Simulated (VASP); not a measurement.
# ZnCu3H6Cl2O6 (Herbertsmithite): electronic free energy of the static lattice less the lowest against volume, fitted and tested on a withheld row

System: ZnCu3H6Cl2O6 (Herbertsmithite), 1 Zn, 3 Cu, 6 H, 2 Cl and 6 O in the cell, space group R-3m. From the study “A VASP study of ZnCu3H6Cl2O6 (Herbertsmithite) (r2SCAN): structure first, properties next”.

Method: r2SCAN, no spin polarisation; plane waves and PAW (Zn, Cu, H, Cl, O) (VASP 6.6.1). Settings shared by all rows: PAW release PBE 64, 5×5×5 k-mesh, ENCUT 520 eV, ISMEAR 0, SIGMA 0.05 eV. A metal found without U or exact exchange in such a compound may be an artefact of the functional and of the small cell. Magnetism was not tested. With an odd electron count and no spin the cell is a metal by construction. No search among competing phases was made, and a listed structure need not be the one stable at ambient conditions. All values are for a static lattice at zero temperature.

Each row is one run; the cell is scaled evenly and the fractional positions agree within 0.0002.

Computed values, one withheld:

| volume (Å³/atom) | electronic free energy of the static lattice less the lowest (meV/atom) |
| --- | --- |
| 9.881 | 16.19 |
| 10.091 | ? |
| 10.301 | 1.90 |
| 10.512 | 0.00 |
| 10.722 | 1.10 |
| 10.932 | 4.91 |
| 11.142 | 11.15 |

What electronic free energy of the static lattice less the lowest should the row at volume = 10.091 Å³/atom hold? Fit a suitable law to the other rows.

**Law.** Energy against volume follows the Birch–Murnaghan form, which is a polynomial in the Eulerian strain: third order, a cubic in t = (V/10.512)^(−2/3) − 1. In symbols, E = c0 + c1 t + c2 t² + c3 t³, with electronic free energy of the static lattice less the lowest in meV/atom.

**Fit.** Least squares on 6 rows gives c0 = -0.0089966, c1 = 25.4522, c2 = 8442.23 and c3 = 1868.24.

| volume (Å³/atom) | t | computed | fit | computed − fit |
| --- | --- | --- | --- | --- |
| 9.881 | 0.042133 | 16.19 | 16.189 | 0.001 |
| 10.301 | 0.013609 | 1.90 | 1.906 | -0.006 |
| 10.512 | 0 | 0.00 | -0.009 | 0.009 |
| 10.722 | -0.0131 | 1.10 | 1.102 | -0.002 |
| 10.932 | -0.02578 | 4.91 | 4.914 | -0.004 |
| 11.142 | -0.03806 | 11.15 | 11.148 | 0.002 |

The slope vanishes at t = -0.001508, so the minimum lies at V = 10.512 × (1 + t)^(−3/2) = 10.54 Å³/atom. There B = V d²E/dV² = (4/9)(1 + t)² (d²E/dt²) / V = 114 GPa.

Shape and fractional positions are held, so this modulus can lie above that of a cell free to relax.

**Prediction.** At volume = 10.091 Å³/atom, t = 0.027624, so the law predicts 7.175 meV/atom. The computed value is 7.16 meV/atom, 0.015 below the prediction. The row lies between fitted rows, so this is an interpolation. The miss is 3.3 times the rms residual of the fit, 0.005.

Measured cost of this study's runs, whether or not they are used above (VASP, SCF, r2SCAN, ZnCu3H6Cl2O6, 18 atoms, k-mesh 5×5×5, cutoff 520 eV): 7 runs, 2.2 to 2.4 min each, on 8 MPI ranks of AMD EPYC 9R45 (Zen 5), shared host.

[Hosts, paths, dates, database ids (printed as entryN), source tags and the programs' standing remarks are cut or masked in the printed files.]

[A measured line is paired with the nearest computed mode of its activity, which favours agreement.]

[In band tables of VASP the shares of atoms and orbitals are scaled to a sum of 1 inside the atoms' spheres.]
